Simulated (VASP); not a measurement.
# SrFeO3 (Pm-3m) in VASP: notebook, part 3 of 3

VASP 6.6.1. The steps go on from the part before.

## (5) Relaxation of cell and atoms, LDA, collinear spin, ferromagnetic start

This run uses another cell than the first one, of 11.23 Å³/atom, 1.083 times its volume.

Input file INCAR:

```
  PREC = Accurate
  ENCUT = 600
  EDIFF = 1E-6
  ISMEAR = -1
  SIGMA = 0.05
  LREAL = F
  LASPH = T
  NELM = 150
  ALGO = Normal
  ISIF = 3
  LWAVE = F
  LCHARG = F
  ISPIN = 2
  MAGMOM = 0 4.5 0 0 0
  LORBIT = 11
  LMAXMIX = 4
  GGA = CA
  IBRION = 2
  NSW = 80
  EDIFFG = -0.01
```

Input file KPOINTS:

```
regular mesh
0
Gamma
  7 7 7
```

Input file POSCAR:

```
SrFeO3
1.0
    3.8288140000      0.0000000000      0.0000000000
    0.0000000000      3.8288140000      0.0000000000
    0.0000000000      0.0000000000      3.8288140000
Sr Fe O
1 1 3
Direct
    0.0000000000      0.0000000000      0.0000000000
    0.5000000000      0.5000000000      0.5000000000
    0.0000000000      0.5000000000      0.5000000000
    0.5000000000      0.0000000000      0.5000000000
    0.5000000000      0.5000000000      0.0000000000
```

Potentials or basis: VASP PAW LDA potentials, release 64 (Sr_sv, Fe, O).

Run with:

```console
cat potpaw_LDA.64/Sr_sv/POTCAR potpaw_LDA.64/Fe/POTCAR potpaw_LDA.64/O/POTCAR > POTCAR
mpirun -np 1 vasp_std > vasp.out
```

Run time: 3.3 min. Hardware: 1 thread of Intel Xeon Platinum 8488C (Sapphire Rapids), shared host; peak memory 0.21 GiB.

Results (log left out):

* Free energy: -38.8964 eV
* Relaxed volume: 10.42 Å³/atom
* Relaxed cell: a = 3.735 Å, b = 3.735 Å, c = 3.735 Å, α = 90.00°, β = 90.00°, γ = 90.00°
* Space group after relaxing (to 0.05 Å): Pm-3m (No. 221)
* Energy gained by relaxing: 32.0 meV/atom
* Ionic steps: 4
* Pressure after relaxing: 0.1 GPa
* Net moment: 2.94 μB per cell
* Site moments: Sr +0.02; Fe +2.33; O +0.14 μB
* Valence electrons inside the program's atomic spheres: Sr 8.07; Fe 7.46; O 5.00

The path:
```
step  energy change (eV)  largest force (eV/Å)  pressure (GPa)  volume (Å³)
   1              0.0000                0.0000          -12.02        56.13
   2             -0.0726                0.0000           11.52        49.56
   3             -0.1599                0.0000           -0.17        52.17
   4             -0.1599                0.0000            0.12        52.10
```

Final structure:
```yaml
crystal:
  lattice:
    - [3.73483, 0.00000, 0.00000]
    - [0.00000, 3.73483, 0.00000]
    - [0.00000, 0.00000, 3.73483]
  atoms:
    - { symbol: Sr, position: [0.00000, 0.00000, 0.00000] }
    - { symbol: Fe, position: [0.50000, 0.50000, 0.50000] }
    - { symbol: O, position: [0.00000, 0.50000, 0.50000] }
    - { symbol: O, position: [0.50000, 0.00000, 0.50000] }
    - { symbol: O, position: [0.50000, 0.50000, 0.00000] }
```

Levels at points of the mesh, in eV from the Fermi level:
Spin up:
```
           k point  band 17  band 18  band 19  band 20  band 21  band 22  band 23  band 24
(0.00, 0.00, 0.00)    -1.63    -1.63    -1.28    -1.28    -1.28     4.92     4.92     6.76
```
Spin down:
| k point | band 14 | band 15 | band 16 | band 17 | band 18 | band 19 |
| --- | --- | --- | --- | --- | --- | --- |
| (0.00, 0.00, 0.00) | -1.02 | -1.02 | -1.02 | -1.02 | -1.02 | -1.02 |

Caveat: a cell with one magnetic atom can't hold antiferromagnetic order, which such compounds often take; semilocal functionals often make such compounds metallic where correlation or magnetic order opens a gap, which also shifts bond lengths. With open d or f shells a metallic result of LDA can be an artefact of self-interaction; +U or a hybrid may open a gap.

## (6) Relaxation of cell and atoms, BLYP+D3(BJ), collinear spin, ferromagnetic start

This run uses another cell than the first one, of 11.23 Å³/atom, 1.083 times its volume.

Input file INCAR:

```
SYSTEM = SrFeO3
PREC = Accurate
ENCUT = 600
EDIFF = 1E-6
ISMEAR = -1
SIGMA = 0.05
LREAL = .False.
LASPH = .True.
NELM = 150
ALGO = Normal
ISIF = 3
LWAVE = .False.
LCHARG = .False.
ISPIN = 2
MAGMOM = 0 4.5 0 0 0
LORBIT = 11
LMAXMIX = 4
GGA = B5
ALDAX = 1.0
AGGAX = 1.0
AGGAC = 1.0
ALDAC = 0.0
IVDW = 12
VDW_S6 = 1.0
VDW_S8 = 2.6996
VDW_A1 = 0.4298
VDW_A2 = 4.2359
IBRION = 2
NSW = 80
EDIFFG = -0.01
```

Input file KPOINTS:

```
regular mesh
0
Gamma
  7 7 7
  0 0 0
```

POSCAR is that of step 5.

Potentials or basis: VASP PAW PBE potentials, release 64 (Sr_sv, Fe, O).

Run with:

```console
cat potpaw_PBE.64/Sr_sv/POTCAR potpaw_PBE.64/Fe/POTCAR potpaw_PBE.64/O/POTCAR > POTCAR
mpirun -np 1 vasp_std > vasp.out
```

Run time: 2.8 min. Hardware: 1 thread of Intel Xeon Platinum 8488C (Sapphire Rapids), shared host; peak memory 0.25 GiB.

Results (log left out):

```
Free energy                                           : -35.1084 eV
Relaxed volume                                        : 11.27 Å³/atom
Relaxed cell                                          : a = 3.834 Å, b = 3.834 Å, c = 3.834 Å, α = 90.00°, β = 90.00°, γ = 90.00°
Space group after relaxing (to 0.05 Å)                : Pm-3m (No. 221)
Energy gained by relaxing                             : 0.1 meV/atom
Ionic steps                                           : 3
Pressure after relaxing                               : 0.0 GPa
Net moment                                            : 3.22 μB per cell
Site moments                                          : Sr +0.01; Fe +2.61; O +0.14 μB
Valence electrons inside the program's atomic spheres : Sr 8.03; Fe 7.15; O 5.00
Dispersion energy per atom                            : -0.476 eV
```

The path:
```tsv
step	energy change (eV)	largest force (eV/Å)	pressure (GPa)	volume (Å³)
1	0.0000	0.0000	0.55	56.13
2	-0.0003	0.0000	-0.34	56.45
3	-0.0004	0.0000	-0.03	56.34
```

Final structure:
```
CELL_PARAMETERS angstrom
3.83352 0.00000 0.00000
0.00000 3.83352 0.00000
0.00000 0.00000 3.83352
ATOMIC_POSITIONS crystal
Sr 0.00000 0.00000 0.00000
Fe 0.50000 0.50000 0.50000
O 0.00000 0.50000 0.50000
O 0.50000 0.00000 0.50000
O 0.50000 0.50000 0.00000
```

Levels at points of the mesh, in eV from the Fermi level:
Spin up:
```
           k point  band 17  band 18  band 19  band 20  band 21  band 22  band 23  band 24
(0.00, 0.00, 0.00)    -1.93    -1.93    -1.19    -1.19    -1.19     5.24     5.24     6.44
```
Spin down:
| k point | band 14 | band 15 | band 16 | band 17 | band 18 | band 19 |
| --- | --- | --- | --- | --- | --- | --- |
| (0.00, 0.00, 0.00) | -0.94 | -0.94 | -0.94 | -0.72 | -0.72 | -0.72 |

Caveat: the PAW data sets were made with another functional, which shifts forces and pressure a little; a cell with one magnetic atom can't hold antiferromagnetic order, which such compounds often take; semilocal functionals often make such compounds metallic where correlation or magnetic order opens a gap, which also shifts bond lengths; pairwise dispersion overbinds metals, which lowers pressure and volume. With open d or f shells a metallic result of BLYP can be an artefact of self-interaction; +U or a hybrid may open a gap.

## (7) The runs side by side

| task | level | potentials or basis | cell | cutoff (eV) | gap on the mesh (eV) | pressure (GPa) | moment (μB) | relaxed volume (Å³/atom) |
| --- | --- | --- | --- | --- | --- | --- | --- | --- |
| single point | LDA | VASP PAW LDA potentials, release 64 (Sr_sv, Fe, O) | a = 3.729 Å, 5 atoms | 520 | none | 1.4 | 2.93 | - |
| single point | PBEsol+D3(BJ) | VASP PAW PBE potentials, release 64 (Sr_sv, Fe, O) | a = 3.755 Å, 5 atoms | 520 | none | 1.3 | 3.16 | - |
| single point | BLYP+D3(BJ) | VASP PAW PBE potentials, release 64 (Sr_sv, Fe, O) | a = 3.826 Å, 5 atoms | 520 | none | 1.1 | 3.21 | - |
| relaxation of cell and atoms | LDA | VASP PAW LDA potentials, release 64 (Sr_sv, Fe, O) | relaxed from a = 3.829 Å, 5 atoms | 600 | none | 0.1 | 2.94 | 10.42 |
| relaxation of cell and atoms | BLYP+D3(BJ) | VASP PAW PBE potentials, release 64 (Sr_sv, Fe, O) | relaxed from a = 3.829 Å, 5 atoms | 600 | none | 0.0 | 3.22 | 11.27 |

Alike in all rows: spin collinear, ferromagnetic start; k mesh 7 × 7 × 7; smearing fermi-dirac 0.05 eV.

Caveats: a cell with one magnetic atom can't hold antiferromagnetic order, which such compounds often take; semilocal functionals often make such compounds metallic where correlation or magnetic order opens a gap, which also shifts bond lengths; the PAW data sets were made with another functional, which shifts forces and pressure a little (some runs); pairwise dispersion overbinds metals, which lowers pressure and volume (some runs).

Total energies depend on the potentials used, so only differences within one code and one set of settings carry meaning.
